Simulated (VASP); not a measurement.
A run of VASP 6.6.1:

File INCAR:

```
ALGO = Normal
EDIFF = 1E-7
ENCUT = 520
GGA = PE
ISIF = 2
ISMEAR = 0
IVDW = 12
LASPH = T
LCHARG = T
LELF = T
LREAL = F
LVHAR = T
LWAVE = F
NBANDS = 35
NELM = 100
PREC = Accurate
SIGMA = 0.1
```

File KPOINTS:

```
k-points
0
Gamma
  6 6 2
```

POSCAR

```
CdBr2
1.0
    3.9849994656      0.0000000000      0.0000000000
   -1.9924997328      3.4511107713      0.0000000000
    0.0000000000      0.0000000000     12.5610000000
Cd Br
2 4
Direct
    0.3333333333      0.6666666667      0.3750000000
    0.6666666667      0.3333333333      0.8750000000
    0.3333333333      0.6666666667      0.0000000000
    0.6666666667      0.3333333333      0.5000000000
    0.0000000000      0.0000000000      0.2500000000
    0.0000000000      0.0000000000      0.7500000000
```

Potentials or basis: VASP PAW PBE potentials, release 64 (Cd, Br).

Launch:

```sh
$ cat potpaw_PBE.64/Cd/POTCAR potpaw_PBE.64/Br/POTCAR > POTCAR
$ mpirun -np 1 vasp_std > vasp.out
```

Hardware: 1 thread of Intel(R) Xeon(R) Platinum 8375C CPU @ 2.90GHz (Ice Lake), with other jobs on the host.

Estimate the wall time of this run.

Run time: 99 s on 1 thread of Intel(R) Xeon(R) Platinum 8375C CPU @ 2.90GHz (Ice Lake), with other jobs on the host, peak memory 0.31 GiB. Counts: scf iterations 14, k points 14.
